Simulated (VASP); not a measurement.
# HfAu2 (I4/mmm) in VASP: notebook

HfAu2 is run at these levels: PBEsol; tasks: single point.

Everything below comes from runs of VASP 6.6.1. Logs are shortened: lines on timing, memory, paths and dates and some standing lists are left out, and cuts for length are marked.

### 1 The cell of the first run

Symmetry: I4/mmm, No. 139, tetragonal system. Conventional cell: a = 3.525 Å, b = 3.525 Å, c = 8.844 Å, α = 90.00°, β = 90.00°, γ = 90.00°. Hf (site symmetry 4/mmm) has 10 Au at 2.90 to 2.94 Å and 4 Hf at 3.53 Å within 3.8 Å. Within 3.8 Å of Au (site symmetry 4mm) lie 9 Au at 2.88 to 3.53 Å and 5 Hf at 2.90 to 2.94 Å.

### 2 Single point, PBEsol (strain along c alone, the other axes held: +2.0 %, then relaxed in part)

INCAR reads:

```
SYSTEM = HfAu2
PREC = Accurate ; ENCUT = 520
EDIFF = 1E-6 ; ISMEAR = 0
SIGMA = 0.1 ; LREAL = .False.
LASPH = .True. ; NELM = 60
ALGO = Fast ; ISIF = 2
LWAVE = .False. ; LCHARG = .False.
GGA = PS ; NBANDS = 41
```

KPOINTS reads:

```
Automatic mesh
0
Gamma
  10 10 4
  0 0 0
```

POSCAR reads:

```
HfAu2
1.0
    3.5250057755      0.0000000000      0.0000000000
    0.0000000000      3.5250057755      0.0000000000
    0.0000000000      0.0000000000      8.8440407414
Hf Au
2 4
Direct
    0.0000000000      0.0000000000      0.0000000000
    0.5000000000      0.5000000000      0.5000000000
    0.5000000000      0.5000000000      0.1678875141
    0.0000000000      0.0000000000      0.3321124859
    0.0000000000      0.0000000000      0.6678875141
    0.5000000000      0.5000000000      0.8321124859
```

Potentials or basis: VASP PAW PBE potentials, release 64 (Hf_pv, Au).

Started as:

```console
$ cat potpaw_PBE.64/Hf_pv/POTCAR potpaw_PBE.64/Au/POTCAR > POTCAR
$ mpirun -np 1 vasp_std > vasp.out
```

OUTCAR:

```text
SYSTEM = HfAu2
   PREC = Accurate
   ENCUT = 520
   EDIFF = 1E-6
   ISMEAR = 0
   LREAL = .False.
   LASPH = .True.
   NELM = 60
   ISIF = 2
   GGA = PS

 ion  position               nearest neighbor table
   1  0.000  0.000  0.000-   3 2.90   6 2.90   3 2.90   6 2.90   3 2.90   6 2.90   3 2.90   6 2.90
                             5 2.94   4 2.94
   2  0.500  0.500  0.500-   4 2.90   5 2.90   4 2.90   5 2.90   4 2.90   5 2.90   4 2.90   5 2.90
                             3 2.94   6 2.94
   3  0.500  0.500  0.168-   4 2.88   4 2.88   4 2.88   4 2.88   1 2.90   1 2.90   1 2.90   1 2.90
                             2 2.94   6 2.97
   4  0.000  0.000  0.332-   3 2.88   3 2.88   3 2.88   3 2.88   2 2.90   2 2.90   2 2.90   2 2.90
                             1 2.94   5 2.97
   5  0.000  0.000  0.668-   6 2.88   6 2.88   6 2.88   6 2.88   2 2.90   2 2.90   2 2.90   2 2.90
                             1 2.94   4 2.97
   6  0.500  0.500  0.832-   5 2.88   5 2.88   5 2.88   5 2.88   1 2.90   1 2.90   1 2.90   1 2.90
                             2 2.94   3 2.97

  LATTYP: Found a simple tetragonal cell.
 ALAT       =     3.5250057755
 C/A-ratio  =     2.5089436173

  Lattice vectors:

 A1 = (   3.5250057755,   0.0000000000,   0.0000000000)
 A2 = (   0.0000000000,   3.5250057755,   0.0000000000)
 A3 = (   0.0000000000,   0.0000000000,   8.8440407414)

Analysis of symmetry for initial positions (statically):
=====================================================================
 Subroutine PRICEL returns following result:

  LATTYP: Found a body centered tetragonal cell.
 ALAT       =     3.5250057755
 C/A-ratio  =     2.5089436173

  Lattice vectors:

 A1 = (  -1.7625028878,   1.7625028877,   4.4220203707)
 A2 = (   1.7625028877,  -1.7625028877,   4.4220203707)
 A3 = (   1.7625028878,   1.7625028878,  -4.4220203707)

   2 primitive cells build up your supercell.

 Routine SETGRP: Setting up the symmetry group for a
 simple tetragonal supercell.

 Subroutine GETGRP returns: Found 16 space group operations
 (whereof 16 operations were pure point group operations)
 out of a pool of 16 trial point group operations.

The static configuration has the point symmetry D_4h.

Analysis of symmetry for dynamics (positions and initial velocities):
=====================================================================
 Subroutine PRICEL returns following result:

  LATTYP: Found a body centered tetragonal cell.
 ALAT       =     3.5250057755
 C/A-ratio  =     2.5089436173

  Lattice vectors:

 A1 = (  -1.7625028878,   1.7625028877,   4.4220203707)
 A2 = (   1.7625028877,  -1.7625028877,   4.4220203707)
 A3 = (   1.7625028878,   1.7625028878,  -4.4220203707)

   2 primitive cells build up your supercell.

 Routine SETGRP: Setting up the symmetry group for a
 simple tetragonal supercell.

 Subroutine GETGRP returns: Found 16 space group operations
 (whereof 16 operations were pure point group operations)
 out of a pool of 16 trial point group operations.

The dynamic configuration has the point symmetry D_4h.

 Subroutine INISYM returns: Found 16 space group operations
 (whereof 16 operations are pure point group operations),
 and found     2 'primitive' translations

----------------------------------------------------------------------------------------

                                     Primitive cell

  volume of cell :      54.9465

  direct lattice vectors                    reciprocal lattice vectors
    -1.762502888  1.762502888  4.422020371    -0.000000000  0.283687478  0.113070488
     1.762502888 -1.762502888  4.422020371     0.283687478  0.000000000  0.113070488
     1.762502888  1.762502888 -4.422020371     0.283687478  0.283687478  0.000000000

  length of vectors
     5.076130122  5.076130122  5.076130122     0.305390767  0.305390767  0.401194680

  position of ions in fractional coordinates (direct lattice)
     0.000000000  0.000000000  0.000000000
     0.667887514  0.667887514  0.000000000
     0.332112486  0.332112486  0.000000000

  ion indices of the primitive-cell ions
   primitive index   ion index
                 1           1
                 2           5
                 3           4

----------------------------------------------------------------------------------------

 KPOINTS: Automatic mesh

Automatic generation of k-mesh.
 Grid dimensions read from file:
 generate k-points for:   10   10    4

 Generating k-lattice:

  Cartesian coordinates                     Fractional coordinates (reciprocal lattice)
     0.028368748  0.000000000  0.000000000     0.100000000  0.000000000  0.000000000
     0.000000000  0.028368748  0.000000000     0.000000000  0.100000000  0.000000000
     0.000000000  0.000000000  0.028267622     0.000000000  0.000000000  0.250000000

  Length of vectors
     0.028368748  0.028368748  0.028267622

  Shift w.r.t. Gamma in fractional coordinates (k-lattice)
     0.000000000  0.000000000  0.000000000

 Subroutine IBZKPT returns following result:
 ===========================================

 Found     63 irreducible k-points:

 Following reciprocal coordinates:
            Coordinates               Weight
  0.000000  0.000000  0.000000      1.000000
  0.100000  0.000000  0.000000      4.000000
  0.200000  0.000000  0.000000      4.000000
  0.300000  0.000000  0.000000      4.000000
  0.400000  0.000000  0.000000      4.000000
  0.500000  0.000000  0.000000      2.000000
[... 16 lines left out ...]
  0.100000  0.000000  0.250000      8.000000
  0.200000  0.000000  0.250000      8.000000
 [... further k-points ...]
   k-points           NKPTS =     63   k-points in BZ     NKDIM =     63   number of bands    NBANDS=     41
   number of dos      NEDOS =    301   number of ions     NIONS =      6
   total plane-waves  NPLWV =  54880
   dimension x,y,z NGX =    28 NGY =   28 NGZ =   70
   dimension x,y,z NGXF=    56 NGYF=   56 NGZF=  140
   ions per type =               2   4
   NGX,Y,Z   is equivalent  to a cutoff of  13.21, 13.21, 13.16 a.u.
   NGXF,Y,Z  is equivalent  to a cutoff of  26.41, 26.41, 26.32 a.u.
 SYSTEM =  HfAu2
   PREC   = accura    normal or accurate (medium, high low for compatibility)
   ISTART =      0    job   : 0-new  1-cont  2-samecut
   ICHARG =      2    charge: 1-file 2-atom 10-const
   ISPIN  =      1    spin polarized calculation?
   LNONCOLLINEAR =      F non collinear calculations
   LSORBIT =      F    spin-orbit coupling
   LASPH  =      T    aspherical Exc in radial PAW
   ENCUT  =  520.0 eV  38.22 Ry    6.18 a.u.   6.55  6.55 16.44*2*pi/ulx,y,z
   NELM   =     60;   NELMIN=  2; NELMDL= -5     # of ELM steps
   EDIFF  = 0.1E-05   stopping-criterion for ELM
   LREAL  =      F    real-space projection
   EDIFFG = 0.1E-04   stopping-criterion for IOM
   NSW    =      0    number of steps for IOM
   IBRION =     -1    ionic relax: 0-MD 1-quasi-New 2-CG
   NFREE  =      0    steps in history (QN), initial steepest desc. (CG)
   ISIF   =      2    stress and relaxation
   ISYM   =      2    0-nonsym 1-usesym 2-fastsym
   POTIM  = 0.5000    time-step for ionic-motion
   TEBEG  =    0.0;   TEEND  =   0.0 temperature during run
   PSTRESS=    0.0 pullay stress
   NELECT =      64.0000    total number of electrons
   NUPDOWN=      -1.0000    fix difference up-down
   EMIN   =  10.00;   EMAX   =-10.00  energy-range for DOS
   EFERMI =   0.00;   METHOD = LEGACY
   ISMEAR =     0;   SIGMA  =   0.10  broadening in eV -4-tet -1-fermi 0-gaus
   EFERMI_NEDOS =   21; number of points for ismear=-14 and -15
   IALGO  =     68    algorithm
   IMIX   =      4    mixing-type and parameters
     AMIX     =   0.40;   BMIX     =  1.00
     AMIX_MAG =   1.60;   BMIX_MAG =  1.00
  volume/ion in A,a.u.               =      18.32       123.60
  Fermi-wavevector in a.u.,A,eV,Ry     =   1.367135  2.583510 25.430074  1.869058
  Thomas-Fermi vector in A             =   2.493214
   LORBIT       =      0    0 simple, 1 ext, 2 COOP (PROOUT), +10 PAW based schemes
   GGA     = PS    functional components
   LHFCALC =     F    Hartree Fock is set to
   AEXX    =    0.0000 exact exchange contribution
   IVDW    =     0    specifies the selected vdW correction
   LEPSILON=     F    determine dielectric tensor
   LRPA    =     F    only Hartree local field effects (RPA)
 non-spin polarized calculation
 RMM-DIIS sequential band-by-band and
 Gauss-broadening in eV      SIGMA  =   0.10
  energy-cutoff  :      520.00
  volume of cell :      109.89
 maximum number of plane-waves:      3001
 NGX is ok and might be reduce to    28
   NGX = 13   NGY = 13   NGZ = 33

 number of electron      64.0000005 magnetization

 Free energy of the ion-electron system (eV)
  ---------------------------------------------------
  ext. energy  EPLUGINS =         0.00000000
  ---------------------------------------------------
  free energy    TOTEN  =       -40.40281865 eV

  energy without entropy =      -40.38757523  energy(sigma->0) =      -40.39519694

 E-fermi :   8.6493     XC(G=0): -12.4566

 val. band max:        8.6426407810   @ k =   0.1000   0.1000   0.2500
 cond. band min:       8.6570389110   @ k =   0.4000   0.1000   0.2500
 fundamental gap:      0.0143981300
 Fermi energy:         8.6492562674

 k-point     1 :       0.0000    0.0000    0.0000
  band No.  band energies     occupation
      1     -23.0867      2.00000
      2     -23.0769      2.00000
      3     -22.9830      2.00000
      4     -22.9830      2.00000
      5     -22.9817      2.00000
      6     -22.9817      2.00000
[... 33 lines left out ...]
     40      11.7953      0.00000
     41      12.7084      0.00000

 k-point     2 :       0.1000    0.0000    0.0000
  band No.  band energies     occupation
      1     -23.0845      2.00000
      2     -23.0753      2.00000
      3     -22.9979      2.00000
      4     -22.9965      2.00000
      5     -22.9819      2.00000
      6     -22.9806      2.00000
[... 33 lines left out ...]
     40      11.5789      0.00000
     41      12.0934      0.00000

 k-point     3 :       0.2000    0.0000    0.0000
  band No.  band energies     occupation
      1     -23.0789      2.00000
      2     -23.0711      2.00000
      3     -23.0366      2.00000
      4     -23.0353      2.00000
      5     -22.9791      2.00000
      6     -22.9780      2.00000
[... 875 lines left out ...]
      2     -23.0767      2.00000
      3     -22.9977      2.00000
      4     -22.9967      2.00000
      5     -22.9817      2.00000
      6     -22.9808      2.00000
[... 33 lines left out ...]
     40      11.5989      0.00000
     41      12.8967      0.00000

 k-point    24 :       0.2000    0.0000    0.2500
  band No.  band energies     occupation
      1     -23.0778      2.00000
      2     -23.0724      2.00000
      3     -23.0363      2.00000
      4     -23.0354      2.00000
      5     -22.9789      2.00000
      6     -22.9781      2.00000
[... 33 lines left out ...]
     40      11.4250      0.00000
     41      12.1283      0.00000

 [... further k-points ...]
[... 5 lines left out ...]
  --------------------------------------------------------------------------------------
  -------------------------------------------------------------------------------------
  Total       -2.2963652     -2.2963652     -4.5321841      0.0000000      0.0000000      0.0000000
  in kB      -33.4796672    -33.4796672    -66.0766061      0.0000000      0.0000000      0.0000000
  external PRESSURE =     -44.3453135 kB  Pullay stress =       0.0000000 kB

 VOLUME and BASIS-vectors are now :
 -----------------------------------------------------------------------------
  energy-cutoff  :      520.00
  volume of cell :      109.89
      direct lattice vectors                 reciprocal lattice vectors
     3.525005775  0.000000000  0.000000000     0.283687478  0.000000000  0.000000000
     0.000000000  3.525005775  0.000000000     0.000000000  0.283687478  0.000000000
     0.000000000  0.000000000  8.844040741     0.000000000  0.000000000  0.113070488

 POSITION                                       TOTAL-FORCE (eV/Angst)
 -----------------------------------------------------------------------------------
      0.00000      0.00000      0.00000        -0.000000      0.000000     -0.000000
      1.76250      1.76250      4.42202        -0.000000      0.000000     -0.000000
      1.76250      1.76250      1.48480         0.000000      0.000000     -0.032558
      0.00000      0.00000      2.93722        -0.000000     -0.000000      0.032558
      0.00000      0.00000      5.90682        -0.000000     -0.000000     -0.032558
      1.76250      1.76250      7.35924        -0.000000      0.000000      0.032558
 -----------------------------------------------------------------------------------
    total drift:                                0.000000      0.000000      0.000000

  FREE ENERGIE OF THE ION-ELECTRON SYSTEM (eV)
  ---------------------------------------------------
  free  energy   TOTEN  =       -40.4028186473 eV

  energy  without entropy=      -40.3875752289  energy(sigma->0) =      -40.39519694
```

Run time: 2.8 min. Hardware: 1 thread of Intel Xeon Platinum 8559C (Emerald Rapids), shared host; peak memory 0.37 GiB.

Results:

- Free energy: -40.4028 eV
- Pressure: -4.4 GPa
- Largest force: 0.033 eV/Å
- Band gap on the k mesh: zero (bands 32 and 33 overlap by 0.53 eV)

Forces in eV/Å, atoms in the order of the input:
```
Hf   0.000  0.000  0.000
Hf   0.000  0.000  0.000
Au   0.000  0.000 -0.033
Au   0.000  0.000  0.033
Au   0.000  0.000 -0.033
Au   0.000  0.000  0.033
```

Caveat: the cell differs from its parent crystal (strain along c alone, the other axes held: +2.0 %, then relaxed in part); the cell stands under tension; the PAW data sets were made with another functional, which shifts forces and pressure a little; spin-orbit coupling is left out, which moves the levels of the heavy elements.

### 3 Single point, PBEsol (biaxial strain in the a-b plane: +2.0 %, then relaxed in part)

INCAR reads:

```
PREC = Accurate ; ENCUT = 520
EDIFF = 1E-6 ; ISMEAR = 0
SIGMA = 0.1 ; LREAL = F
LASPH = T ; NELM = 100
ALGO = Fast ; ISIF = 2
LWAVE = F ; LCHARG = T
GGA = PS ; LELF = T
LVHAR = T ; NBANDS = 41
```

KPOINTS reads:

```
regular mesh
0
Gamma
  10 10 4
```

POSCAR reads:

```
HfAu2
1.0
    3.5955058910      0.0000000000      0.0000000000
    0.0000000000      3.5955058910      0.0000000000
    0.0000000000      0.0000000000      8.5379107913
Hf Au
2 4
Direct
    0.0000000000      0.0000000000      0.0000000000
    0.5000000000      0.5000000000      0.5000000000
    0.5000000000      0.5000000000      0.1673903756
    0.0000000000      0.0000000000      0.3326096244
    0.0000000000      0.0000000000      0.6673903756
    0.5000000000      0.5000000000      0.8326096244
```

Potentials or basis: VASP PAW PBE potentials, release 64 (Hf_pv, Au).

Started as:

```console
$ cat potpaw_PBE.64/Hf_pv/POTCAR potpaw_PBE.64/Au/POTCAR > POTCAR
$ mpirun -np 1 vasp_std > vasp.out
```

Run time: 2.5 min. Hardware: 1 thread of Intel Xeon Platinum 8559C (Emerald Rapids), shared host; peak memory 0.37 GiB.

It converged, with:

- Free energy: -40.3814 eV
- Pressure: -4.2 GPa
- Largest force: 0.024 eV/Å
- Band gap on the k mesh: zero (bands 32 and 33 overlap by 0.50 eV)

Forces on the atoms (eV/Å):
```
Hf   0.000  0.000  0.000
Hf   0.000  0.000  0.000
Au   0.000  0.000 -0.024
Au   0.000  0.000  0.024
Au   0.000  0.000 -0.024
Au   0.000  0.000  0.024
```

Stress tensor (GPa, compression positive):
```
-5.68  0.00  0.00
 0.00 -5.68  0.00
 0.00  0.00 -1.12
```

Levels at points of the mesh, in eV from the Fermi level:
```tsv
k point	band 30	band 31	band 32	band 33	band 34	band 35
(0.00, 0.00, 0.00)	-2.32	0.02	0.11	0.30	0.30	1.75
(0.50, 0.00, 0.00)	-3.06	-2.09	-2.09	0.28	0.28	1.43
(0.50, 0.50, 0.00)	-2.47	-1.83	-1.83	0.60	0.60	0.66
(0.00, 0.00, 0.50)	-3.38	0.07	0.07	0.82	0.82	0.82
(0.50, 0.00, 0.50)	-3.27	-0.33	-0.33	-0.31	-0.31	1.28
(0.50, 0.50, 0.50)	-2.31	-2.31	-2.31	-0.39	-0.39	2.54
```

Caveat: the cell differs from its parent crystal (biaxial strain in the a-b plane: +2.0 %, then relaxed in part); the cell stands under tension; the PAW data sets were made with another functional, which shifts forces and pressure a little; spin-orbit coupling is left out, which moves the levels of the heavy elements.

### 4 Single point, PBEsol (biaxial strain in the a-b plane: +2.0 %)

INCAR reads:

```
ALGO = Fast
EDIFF = 1E-7
ENCUT = 520
GGA = PS
ISIF = 2
ISMEAR = 0
LASPH = T
LCHARG = F
LREAL = F
LWAVE = F
NBANDS = 41
NELM = 80
PREC = Accurate
SIGMA = 0.1
```

KPOINTS reads:

```
k-points
0
Gamma
  10 10 4
```

POSCAR reads:

```
HfAu2
1.0
    3.5955058910      0.0000000000      0.0000000000
    0.0000000000      3.5955058910      0.0000000000
    0.0000000000      0.0000000000      8.5665806398
Hf Au
2 4
Direct
    0.0000000000      0.0000000000      0.0000000000
    0.5000000000      0.5000000000      0.5000000000
    0.5000000000      0.5000000000      0.1678875144
    0.0000000000      0.0000000000      0.3321124856
    0.0000000000      0.0000000000      0.6678875144
    0.5000000000      0.5000000000      0.8321124856
```

Started as:

```console
$ cat potpaw_PBE.64/Hf_pv/POTCAR potpaw_PBE.64/Au/POTCAR > POTCAR
$ mpirun -np 1 vasp_std > vasp.out
```

Wall time 3.1 min (1 thread of Intel Xeon Platinum 8559C (Emerald Rapids), shared host); peak memory 0.37 GiB.

The run converged. Its results:

| Item | Value |
| --- | --- |
| Free energy | -40.3768 eV |
| Pressure | -4.8 GPa |
| Largest force | 0.084 eV/Å |
| Band gap on the k mesh | zero (bands 32 and 33 overlap by 0.46 eV) |

Forces on the atoms (eV/Å):
```
Hf   0.000  0.000  0.000
Hf   0.000  0.000  0.000
Au   0.000  0.000 -0.084
Au   0.000  0.000  0.084
Au   0.000  0.000 -0.084
Au   0.000  0.000  0.084
```

Stress tensor (GPa, compression positive):
```
-6.12  0.00  0.00
 0.00 -6.12  0.00
 0.00  0.00 -2.25
```

Levels at points of the mesh, in eV from the Fermi level:
| k point | band 29 | band 30 | band 31 | band 32 | band 33 | band 34 | band 35 | band 36 |
| --- | --- | --- | --- | --- | --- | --- | --- | --- |
| (0.00, 0.00, 0.00) | -3.59 | -2.30 | 0.00 | 0.10 | 0.31 | 0.31 | 1.69 | 2.22 |
| (0.50, 0.00, 0.00) | -3.06 | -3.06 | -2.07 | -2.07 | 0.28 | 0.28 | 1.44 | 1.44 |
| (0.50, 0.50, 0.00) | -2.47 | -2.47 | -1.81 | -1.81 | 0.62 | 0.62 | 0.67 | 0.67 |
| (0.00, 0.00, 0.50) | -3.36 | -3.36 | 0.06 | 0.06 | 0.84 | 0.84 | 0.84 | 0.84 |
| (0.50, 0.00, 0.50) | -3.25 | -3.25 | -0.33 | -0.33 | -0.32 | -0.32 | 1.24 | 1.24 |
| (0.50, 0.50, 0.50) | -2.30 | -2.30 | -2.30 | -2.30 | -0.36 | -0.36 | 2.55 | 2.55 |

Caveat: the cell differs from its parent crystal (biaxial strain in the a-b plane: +2.0 %); the cell stands under tension; the PAW data sets were made with another functional, which shifts forces and pressure a little; spin-orbit coupling is left out, which moves the levels of the heavy elements.

### 5 Overview

```tsv
cell	further INCAR settings	gap on the mesh (eV)	pressure (GPa)	largest force (eV/Å)
a = 3.525, b = 3.525, c = 8.844 Å, 6 atoms, atomic positions A	ALGO = Fast; EDIFF = 1e-06; NBANDS = 41	none	-4.4	0.03
a = 3.596, b = 3.596, c = 8.538 Å, 6 atoms, atomic positions B	ALGO = Fast; EDIFF = 1e-06; NBANDS = 41	none	-4.2	0.02
a = 3.596, b = 3.596, c = 8.567 Å, 6 atoms, atomic positions A	ALGO = Fast; EDIFF = 1e-07; NBANDS = 41	none	-4.8	0.08
```

Alike in all rows: task single point; level PBEsol; potentials or basis VASP PAW PBE potentials, release 64 (Hf_pv, Au); no spin polarisation; k mesh 10 × 10 × 4; cutoff (eV) 520; smearing gaussian 0.1 eV.

Caveats: the cell stands under tension; the PAW data sets were made with another functional, which shifts forces and pressure a little; spin-orbit coupling is left out, which moves the levels of the heavy elements.

Total energies depend on the potentials used, so only differences within one code and one set of settings carry meaning.

The gap in the log of VASP goes by the Fermi energy; the results here count the filled bands.